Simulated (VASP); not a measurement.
ZnF2 (rutile): the lattice constant a from VASP (plane waves, PAW) at several levels of theory. Static lattice.  The measured value holds thermal and zero-point effects that the static calculation lacks.

```
level   lattice constant a (Å)  error against measurement
------  ----------------------  -------------------------
LDA                      4.643                     -1.3 %
PBE                      4.807                     +2.2 %
PBEsol                   4.726                     +0.5 %
SCAN                     4.688                     -0.3 %
r2SCAN                   4.711                     +0.1 %
```

Measured: 4.704 Å (as given by Dominik Kurzydłowski et al., Inorganic Chemistry (2020), arXiv:1912.01850).

The cell of the LDA run:

```yaml
crystal:
  lattice:
    - [4.64319, 0.00000, 0.00000]
    - [0.00000, 4.64319, 0.00000]
    - [0.00000, 0.00000, 3.09844]
  atoms:
    - { symbol: Zn, position: [0.00000, 0.00000, 0.00000] }
    - { symbol: Zn, position: [0.50000, 0.50000, 0.50000] }
    - { symbol: F, position: [0.30322, 0.30322, 0.00000] }
    - { symbol: F, position: [0.80322, 0.19678, 0.50000] }
    - { symbol: F, position: [0.19678, 0.80322, 0.50000] }
    - { symbol: F, position: [0.69678, 0.69678, 0.00000] }
```

Only levels that ran to the end are used. Left out are those held back, those with too coarse a band path, GW runs whose mesh misses a band edge, hybrids' fits of cells that aren't cubic and levels without matching references; a question may draw on a part of the rest.

The compound is ZnF2 in the rutile structure.
